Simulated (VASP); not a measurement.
# HfAu in VASP: notebook

HfAu is run at these levels: LDA; tasks: single point, molecular dynamics.

Program: VASP 6.6.1. These are calculated values, not measurements. Logs are shortened: lines on timing, memory, paths and dates and some standing lists are left out, and cuts for length are marked.

## Step 1: The cell of the first run

The typed cell holds 8 atoms: a = 6.968 Å, b = 3.484 Å, c = 6.321 Å, α = 90.00°, β = 90.00°, γ = 90.00°.

## Step 2: Single point, LDA

Contents of INCAR:

```
SYSTEM = HfAu
PREC = Accurate
ENCUT = 400
EDIFF = 1E-6
ISMEAR = 1
SIGMA = 0.2
LREAL = .False.
LASPH = .True.
NELM = 120
ALGO = Normal
ISIF = 2
LWAVE = .False.
LCHARG = .True.
LELF = .True.
LVHAR = .True.
NBANDS = 52
GGA_COMPAT = .False.
```

Contents of KPOINTS:

```
regular mesh
0
Gamma
  1 2 1
  0 0 0
```

Contents of POSCAR:

```
HfAu
1.0
    6.9677200000      0.0000000000      0.0000000000
    0.0000000000      3.4838600000      0.0000000000
    0.0000000000      0.0000000000      6.3205200000
Hf Au
4 4
Direct
    0.0012064205      0.5024131280      0.8489219241
    0.2505960343     -0.0011016516      0.1462069577
    0.5011947954      0.5037271877      0.8537531722
    0.7524267623     -0.0004733256      0.1494530513
   -0.0007468727      0.5025471747      0.3737542164
    0.2477117335     -0.0030985746      0.6273706910
    0.5007595024      0.4965205261      0.3716554967
    0.7475821359     -0.0008832157      0.6285707505
```

Potentials or basis: VASP PAW LDA potentials, release 64 (Hf_pv, Au).

Run with:

```console
$ cat potpaw_LDA.64/Hf_pv/POTCAR potpaw_LDA.64/Au/POTCAR > POTCAR
$ mpirun -np 1 vasp_std > vasp.out
```

OUTCAR:

```text
SYSTEM = HfAu
   PREC = Accurate
   ENCUT = 400
   EDIFF = 1E-6
   ISMEAR = 1
   LREAL = .False.
   LASPH = .True.
   NELM = 120
   ISIF = 2

 ion  position               nearest neighbor table
   1  0.001  0.502  0.849-   6 2.81   6 2.83   8 2.84   8 2.85   5 3.00   2 3.09   4 3.10   2 3.10
                             4 3.11   5 3.32   3 3.48   3 3.48
   2  0.251  0.999  0.146-   7 2.84   5 2.85   7 2.85   5 2.87   6 3.04   3 3.07   1 3.09   3 3.09
                             1 3.10   6 3.28   4 3.47   4 3.50
   3  0.501  0.504  0.854-   8 2.82   8 2.84   6 2.85   6 2.88   7 3.05   2 3.07   4 3.09   2 3.09
                             4 3.11   7 3.27   1 3.48   1 3.48
   4  0.752  1.000  0.149-   5 2.82   5 2.84   7 2.84   7 2.85   8 3.03   3 3.09   1 3.10   3 3.11
                             1 3.11   8 3.29   2 3.47   2 3.50
   5  0.999  0.503  0.374-   4 2.82   4 2.84   2 2.85   2 2.87   6 2.92   8 2.94   6 2.94   8 2.96
                             1 3.00   1 3.32   7 3.47   7 3.49
   6  0.248  0.997  0.627-   1 2.81   1 2.83   3 2.85   3 2.88   5 2.92   5 2.94   7 2.96   7 2.96
                             2 3.04   2 3.28   8 3.48   8 3.48
   7  0.501  0.497  0.372-   4 2.84   2 2.84   4 2.85   2 2.85   8 2.93   8 2.94   6 2.96   6 2.96
                             3 3.05   3 3.27   5 3.47   5 3.49
   8  0.748  0.999  0.629-   3 2.82   1 2.84   3 2.84   1 2.85   7 2.93   7 2.94   5 2.94   5 2.96
                             4 3.03   4 3.29   6 3.48   6 3.48

  LATTYP: Found a simple orthorhombic cell.
 ALAT       =     3.4838600000
 B/A-ratio  =     1.8142290448
 C/A-ratio  =     2.0000000000

  Lattice vectors:

 A1 = (   0.0000000000,   3.4838600000,   0.0000000000)
 A2 = (   0.0000000000,   0.0000000000,   6.3205200000)
 A3 = (   6.9677200000,   0.0000000000,   0.0000000000)

Analysis of symmetry for initial positions (statically):
=====================================================================
 Subroutine PRICEL returns:
 Original cell was already a primitive cell.

 Routine SETGRP: Setting up the symmetry group for a
 simple orthorhombic supercell.

 Subroutine GETGRP returns: Found  1 space group operations
 (whereof  1 operations were pure point group operations)
 out of a pool of  8 trial point group operations.

The static configuration has the point symmetry C_1 .

Analysis of symmetry for dynamics (positions and initial velocities):
=====================================================================
 Subroutine PRICEL returns:
 Original cell was already a primitive cell.

 Routine SETGRP: Setting up the symmetry group for a
 simple orthorhombic supercell.

 Subroutine GETGRP returns: Found  1 space group operations
 (whereof  1 operations were pure point group operations)
 out of a pool of  8 trial point group operations.

The dynamic configuration has the point symmetry C_1 .

 Subroutine INISYM returns: Found  1 space group operations
 (whereof  1 operations are pure point group operations),
 and found     1 'primitive' translations

----------------------------------------------------------------------------------------

                                     Primitive cell

  volume of cell :     153.4278

  direct lattice vectors                    reciprocal lattice vectors
     6.967720000  0.000000000  0.000000000     0.143518970  0.000000000  0.000000000
     0.000000000  3.483860000  0.000000000     0.000000000  0.287037941  0.000000000
     0.000000000  0.000000000  6.320520000     0.000000000  0.000000000  0.158214830

  length of vectors
     6.967720000  3.483860000  6.320520000     0.143518970  0.287037941  0.158214830

  position of ions in fractional coordinates (direct lattice)
     0.001206420  0.502413128  0.848921924
     0.250596034  0.998898348  0.146206958
     0.501194795  0.503727188  0.853753172
     0.752426762  0.999526674  0.149453051
     0.999253127  0.502547175  0.373754216
     0.247711733  0.996901425  0.627370691
     0.500759502  0.496520526  0.371655497
     0.747582136  0.999116784  0.628570751

  ion indices of the primitive-cell ions
   primitive index   ion index
                 1           1
                 2           2
                 3           3
                 4           4
                 5           5
                 6           6
                 7           7
                 8           8

----------------------------------------------------------------------------------------

 KPOINTS: regular mesh

Automatic generation of k-mesh.
 Grid dimensions read from file:
 generate k-points for:    1    2    1

 Generating k-lattice:

  Cartesian coordinates                     Fractional coordinates (reciprocal lattice)
     0.143518970  0.000000000  0.000000000     1.000000000  0.000000000  0.000000000
     0.000000000  0.143518970  0.000000000     0.000000000  0.500000000  0.000000000
     0.000000000  0.000000000  0.158214830     0.000000000  0.000000000  1.000000000

  Length of vectors
     0.143518970  0.143518970  0.158214830

  Shift w.r.t. Gamma in fractional coordinates (k-lattice)
     0.000000000  0.000000000  0.000000000

 Subroutine IBZKPT returns following result:
 ===========================================

 Found      2 irreducible k-points:

 Following reciprocal coordinates:
            Coordinates               Weight
  0.000000  0.000000  0.000000      1.000000
  0.000000  0.500000  0.000000      1.000000
   k-points           NKPTS =      2   k-points in BZ     NKDIM =      2   number of bands    NBANDS=     52
   number of dos      NEDOS =    301   number of ions     NIONS =      8
   total plane-waves  NPLWV =  48384
   dimension x,y,z NGX =    48 NGY =   24 NGZ =   42
   dimension x,y,z NGXF=    96 NGYF=   48 NGZF=   84
   ions per type =               4   4
   NGX,Y,Z   is equivalent  to a cutoff of  11.45, 11.45, 11.05 a.u.
   NGXF,Y,Z  is equivalent  to a cutoff of  22.91, 22.91, 22.09 a.u.
 SYSTEM =  HfAu
   PREC   = accura    normal or accurate (medium, high low for compatibility)
   ISTART =      0    job   : 0-new  1-cont  2-samecut
   ICHARG =      2    charge: 1-file 2-atom 10-const
   ISPIN  =      1    spin polarized calculation?
   LNONCOLLINEAR =      F non collinear calculations
   LSORBIT =      F    spin-orbit coupling
   LASPH  =      T    aspherical Exc in radial PAW
   ENCUT  =  400.0 eV  29.40 Ry    5.42 a.u.  11.36  5.68 10.31*2*pi/ulx,y,z
   NELM   =    120;   NELMIN=  2; NELMDL= -5     # of ELM steps
   EDIFF  = 0.1E-05   stopping-criterion for ELM
   LREAL  =      F    real-space projection
   EDIFFG = 0.1E-04   stopping-criterion for IOM
   NSW    =      0    number of steps for IOM
   IBRION =     -1    ionic relax: 0-MD 1-quasi-New 2-CG
   NFREE  =      0    steps in history (QN), initial steepest desc. (CG)
   ISIF   =      2    stress and relaxation
   ISYM   =      2    0-nonsym 1-usesym 2-fastsym
   POTIM  = 0.5000    time-step for ionic-motion
   TEBEG  =    0.0;   TEEND  =   0.0 temperature during run
   PSTRESS=    0.0 pullay stress
   NELECT =      84.0000    total number of electrons
   NUPDOWN=      -1.0000    fix difference up-down
   EMIN   =  10.00;   EMAX   =-10.00  energy-range for DOS
   EFERMI =   0.00;   METHOD = LEGACY
   ISMEAR =     1;   SIGMA  =   0.20  broadening in eV -4-tet -1-fermi 0-gaus
   EFERMI_NEDOS =   21; number of points for ismear=-14 and -15
   IALGO  =     38    algorithm
   IMIX   =      4    mixing-type and parameters
     AMIX     =   0.40;   BMIX     =  1.00
     AMIX_MAG =   1.60;   BMIX_MAG =  1.00
  volume/ion in A,a.u.               =      19.18       129.42
  Fermi-wavevector in a.u.,A,eV,Ry     =   1.339265  2.530844 24.403829  1.793631
  Thomas-Fermi vector in A             =   2.467670
   LORBIT       =      0    0 simple, 1 ext, 2 COOP (PROOUT), +10 PAW based schemes
   GGA     = CA    functional components
   LHFCALC =     F    Hartree Fock is set to
   AEXX    =    0.0000 exact exchange contribution
   IVDW    =     0    specifies the selected vdW correction
   LEPSILON=     F    determine dielectric tensor
   LRPA    =     F    only Hartree local field effects (RPA)
 non-spin polarized calculation
 Methfessel and Paxton  Order N= 1 SIGMA  =   0.20
  energy-cutoff  :      400.00
  volume of cell :      153.43
 maximum number of plane-waves:      2793
 NGX is ok and might be reduce to    48
   NGX = 23   NGY = 11   NGZ = 21

 number of electron      83.9999995 magnetization

 Free energy of the ion-electron system (eV)
  ---------------------------------------------------
  ext. energy  EPLUGINS =         0.00000000
  ---------------------------------------------------
  free energy    TOTEN  =       -62.50915066 eV

  energy without entropy =      -62.42059232  energy(sigma->0) =      -62.47963121

 E-fermi :   7.4062     XC(G=0): -12.2905

 val. band max:        7.4028553386   @ k =   0.0000   0.5000   0.0000
 cond. band min:       7.4076406076   @ k =   0.0000   0.0000   0.0000
 fundamental gap:      0.0047852690
 Fermi energy:         7.4062292382

 k-point     1 :       0.0000    0.0000    0.0000
  band No.  band energies     occupation
      1     -24.1054      2.00000
      2     -24.1003      2.00000
      3     -24.0902      2.00000
      4     -23.8493      2.00000
      5     -23.8485      2.00000
      6     -23.7876      2.00000
[... 44 lines left out ...]
     51       9.9543     -0.00000
     52      10.8142     -0.00000

 k-point     2 :       0.0000    0.5000    0.0000
  band No.  band energies     occupation
      1     -24.1069      2.00000
      2     -24.0974      2.00000
      3     -24.0542      2.00000
      4     -24.0538      2.00000
      5     -23.9103      2.00000
      6     -23.9072      2.00000
[... 44 lines left out ...]
     51       9.7257     -0.00000
     52       9.7462     -0.00000

------------------------ aborting loop because EDIFF is reached ----------------------------------------

  FORCE on cell =-STRESS in cart. coord.  units (eV):
  Direction    XX          YY          ZZ          XY          YZ          ZX
  --------------------------------------------------------------------------------------
  -------------------------------------------------------------------------------------
  Total       -1.9349434     -1.9614753     -7.3940648      0.0122987     -0.3033073     -0.0759124
  in kB      -20.2057352    -20.4827960    -77.2128603      0.1284297     -3.1673004     -0.7927189
  external PRESSURE =     -39.3004638 kB  Pullay stress =       0.0000000 kB

 VOLUME and BASIS-vectors are now :
 -----------------------------------------------------------------------------
  energy-cutoff  :      400.00
  volume of cell :      153.43
      direct lattice vectors                 reciprocal lattice vectors
     6.967720000  0.000000000  0.000000000     0.143518970  0.000000000  0.000000000
     0.000000000  3.483860000  0.000000000     0.000000000  0.287037941  0.000000000
     0.000000000  0.000000000  6.320520000     0.000000000  0.000000000  0.158214830

 POSITION                                       TOTAL-FORCE (eV/Angst)
 -----------------------------------------------------------------------------------
      0.00841      1.75034      5.36563        -0.058319     -0.072721     -0.563234
      1.74608      3.48002      0.92410        -0.017079      0.057477      0.752574
      3.49218      1.75492      5.39616        -0.058709     -0.092850     -0.725092
      5.24270      3.48221      0.94462        -0.004935      0.041469      0.598779
      6.96252      1.75080      2.36232         0.031691     -0.079135      0.196841
      1.72599      3.47306      3.96531         0.174298      0.084333     -0.246097
      3.48915      1.72981      2.34906        -0.093384      0.011006      0.244657
      5.20894      3.48078      3.97289         0.026436      0.050420     -0.258429
 -----------------------------------------------------------------------------------
    total drift:                               -0.000175     -0.000126     -0.000074

  FREE ENERGIE OF THE ION-ELECTRON SYSTEM (eV)
  ---------------------------------------------------
  free  energy   TOTEN  =       -62.5091506551 eV

  energy  without entropy=      -62.4205923233  energy(sigma->0) =      -62.47963121
```

Run time: 17 s. Hardware: 1 thread of AMD EPYC 7R13 (Zen 3), shared host; peak memory 0.14 GiB.

What came out:

```yaml
Free_energy: -62.5092 eV
Pressure: -3.9 GPa
Largest_force: 0.755 eV/Å
Band_gap_on_the_k_mesh: zero (bands 42 and 43 overlap by 0.01 eV)
```

Forces in eV/Å, atoms in the order of the input:
```
Hf  -0.058 -0.073 -0.563
Hf  -0.017  0.057  0.753
Hf  -0.059 -0.093 -0.725
Hf  -0.005  0.041  0.599
Au   0.032 -0.079  0.197
Au   0.174  0.084 -0.246
Au  -0.093  0.011  0.245
Au   0.026  0.050 -0.258
```

Levels at points of the mesh, in eV from the Fermi level:
```tsv
k point	band 39	band 40	band 41	band 42	band 43	band 44
(0.00, 0.00, 0.00)	-1.57	-1.47	0.00	0.00	0.48	0.48
(0.00, 0.50, 0.00)	-1.57	-1.56	-0.29	-0.29	0.00	0.01
```

Caveat: the k points lie up to 0.99 Å⁻¹ apart, too coarse for converged energies, forces and pressures; spin-orbit coupling is left out, which moves the levels of the heavy elements.

## Step 3: Single point, LDA

Contents of INCAR:

```
SYSTEM = HfAu
  PREC = Accurate
  ENCUT = 400
  EDIFF = 1E-6
  ISMEAR = 1
  SIGMA = 0.2
  LREAL = .FALSE.
  LASPH = .TRUE.
  NELM = 120
  ALGO = Normal
  ISIF = 2
  LWAVE = .FALSE.
  LCHARG = .FALSE.
  GGA = CA
  NBANDS = 52
  GGA_COMPAT = .FALSE.
```

Contents of KPOINTS:

```
Automatic mesh
0
G
  1 2 1
  0 0 0
```

Contents of POSCAR:

```
HfAu
1.0
    6.9677200000      0.0000000000      0.0000000000
    0.0000000000      3.4838600000      0.0000000000
    0.0000000000      0.0000000000      6.3205200000
Hf Au
4 4
Direct
    0.0026766288      0.5051221921      0.8465515496
    0.2510784015     -0.0024610633      0.1440683678
    0.5028332080      0.5060217690      0.8556341883
    0.7546467137     -0.0003232047      0.1504395208
   -0.0013660136      0.5045145327      0.3759223925
    0.2457004587     -0.0073639584      0.6258057881
    0.5015926300      0.4934139145      0.3713738743
    0.7451840774     -0.0019268857      0.6283386494
```

Potentials or basis: VASP PAW LDA potentials, release 64 (Hf_pv, Au).

Run with:

```console
$ cat potpaw_LDA.64/Hf_pv/POTCAR potpaw_LDA.64/Au/POTCAR > POTCAR
$ mpirun -np 1 vasp_std > vasp.out
```

OUTCAR:

```text
SYSTEM = HfAu
   PREC = Accurate
   ENCUT = 400
   EDIFF = 1E-6
   ISMEAR = 1
   LREAL = .FALSE.
   LASPH = .TRUE.
   NELM = 120
   ISIF = 2
   GGA = CA

 ion  position               nearest neighbor table
   1  0.003  0.505  0.847-   6 2.77   6 2.83   8 2.84   8 2.87   5 2.97   2 3.08   4 3.11   2 3.11
                             4 3.13   5 3.35   3 3.48   3 3.49
   2  0.251  0.998  0.144-   7 2.85   5 2.86   7 2.86   5 2.89   6 3.05   3 3.05   1 3.08   3 3.09
                             1 3.11   6 3.28   4 3.46   4 3.51
   3  0.503  0.506  0.856-   8 2.80   8 2.84   6 2.86   6 2.92   2 3.05   7 3.06   4 3.08   2 3.09
                             4 3.11   7 3.26   1 3.48   1 3.49
   4  0.755  1.000  0.150-   5 2.81   5 2.83   7 2.83   7 2.86   8 3.02   3 3.08   1 3.11   3 3.11
                             1 3.13   8 3.30   2 3.46   2 3.51
   5  0.999  0.505  0.376-   4 2.81   4 2.83   2 2.86   6 2.89   2 2.89   8 2.94   6 2.94   8 2.96
                             1 2.97   1 3.35   7 3.46   7 3.50
   6  0.246  0.993  0.626-   1 2.77   1 2.83   3 2.86   5 2.89   3 2.92   5 2.94   7 2.96   7 2.97
                             2 3.05   2 3.28   8 3.48   8 3.49
   7  0.502  0.493  0.371-   4 2.83   2 2.85   4 2.86   2 2.86   8 2.91   8 2.93   6 2.96   6 2.97
                             3 3.06   3 3.26   5 3.46   5 3.50
[... 247 lines left out ...]
      6     -23.9055      2.00000
[... 44 lines left out ...]
     51       9.7506     -0.00000
     52       9.7849     -0.00000

------------------------ aborting loop because EDIFF is reached ----------------------------------------

  FORCE on cell =-STRESS in cart. coord.  units (eV):
  Direction    XX          YY          ZZ          XY          YZ          ZX
  --------------------------------------------------------------------------------------
  -------------------------------------------------------------------------------------
  Total       -1.9204453     -2.0084633     -7.2509003      0.0580294     -0.5448603     -0.2577501
  in kB      -20.0543382    -20.9734701    -75.7178579      0.6059743     -5.6897287     -2.6915668
  external PRESSURE =     -38.9152221 kB  Pullay stress =       0.0000000 kB

 VOLUME and BASIS-vectors are now :
 -----------------------------------------------------------------------------
  energy-cutoff  :      400.00
  volume of cell :      153.43
      direct lattice vectors                 reciprocal lattice vectors
     6.967720000  0.000000000  0.000000000     0.143518970  0.000000000  0.000000000
     0.000000000  3.483860000  0.000000000     0.000000000  0.287037941  0.000000000
     0.000000000  0.000000000  6.320520000     0.000000000  0.000000000  0.158214830

 POSITION                                       TOTAL-FORCE (eV/Angst)
 -----------------------------------------------------------------------------------
      0.01865      1.75978      5.35065        -0.127196     -0.162455     -0.503997
      1.74944      3.47529      0.91059        -0.028514      0.118362      0.862794
      3.50360      1.76291      5.40805        -0.126366     -0.164423     -0.805949
      5.25817      3.48273      0.95086         0.008225      0.066959      0.565759
      6.95820      1.75766      2.37603         0.044804     -0.156932      0.099001
      1.71197      3.45820      3.95542         0.347989      0.185389     -0.197999
      3.49496      1.71899      2.34728        -0.190226      0.017193      0.209013
      5.19223      3.47715      3.97143         0.071284      0.095907     -0.228623
 -----------------------------------------------------------------------------------
    total drift:                               -0.000209     -0.000170     -0.000059

  FREE ENERGIE OF THE ION-ELECTRON SYSTEM (eV)
  ---------------------------------------------------
  free  energy   TOTEN  =       -62.4916826995 eV

  energy  without entropy=      -62.4032147802  energy(sigma->0) =      -62.46219339
```

Wall time 15 s (1 thread of AMD EPYC 7R13 (Zen 3), shared host); peak memory 0.14 GiB.

What came out:

```yaml
Free_energy: -62.4917 eV
Pressure: -3.9 GPa
Largest_force: 0.871 eV/Å
Band_gap_on_the_k_mesh: zero (bands 42 and 43 overlap by 0.01 eV)
```

Forces in eV/Å, atoms in the order of the input:
```
Hf  -0.127 -0.162 -0.504
Hf  -0.029  0.118  0.863
Hf  -0.126 -0.164 -0.806
Hf   0.008  0.067  0.566
Au   0.045 -0.157  0.099
Au   0.348  0.185 -0.198
Au  -0.190  0.017  0.209
Au   0.071  0.096 -0.229
```

Caveat: the k points lie up to 0.99 Å⁻¹ apart, too coarse for converged energies, forces and pressures; spin-orbit coupling is left out, which moves the levels of the heavy elements.

(Part 1 of 2 ends here.)
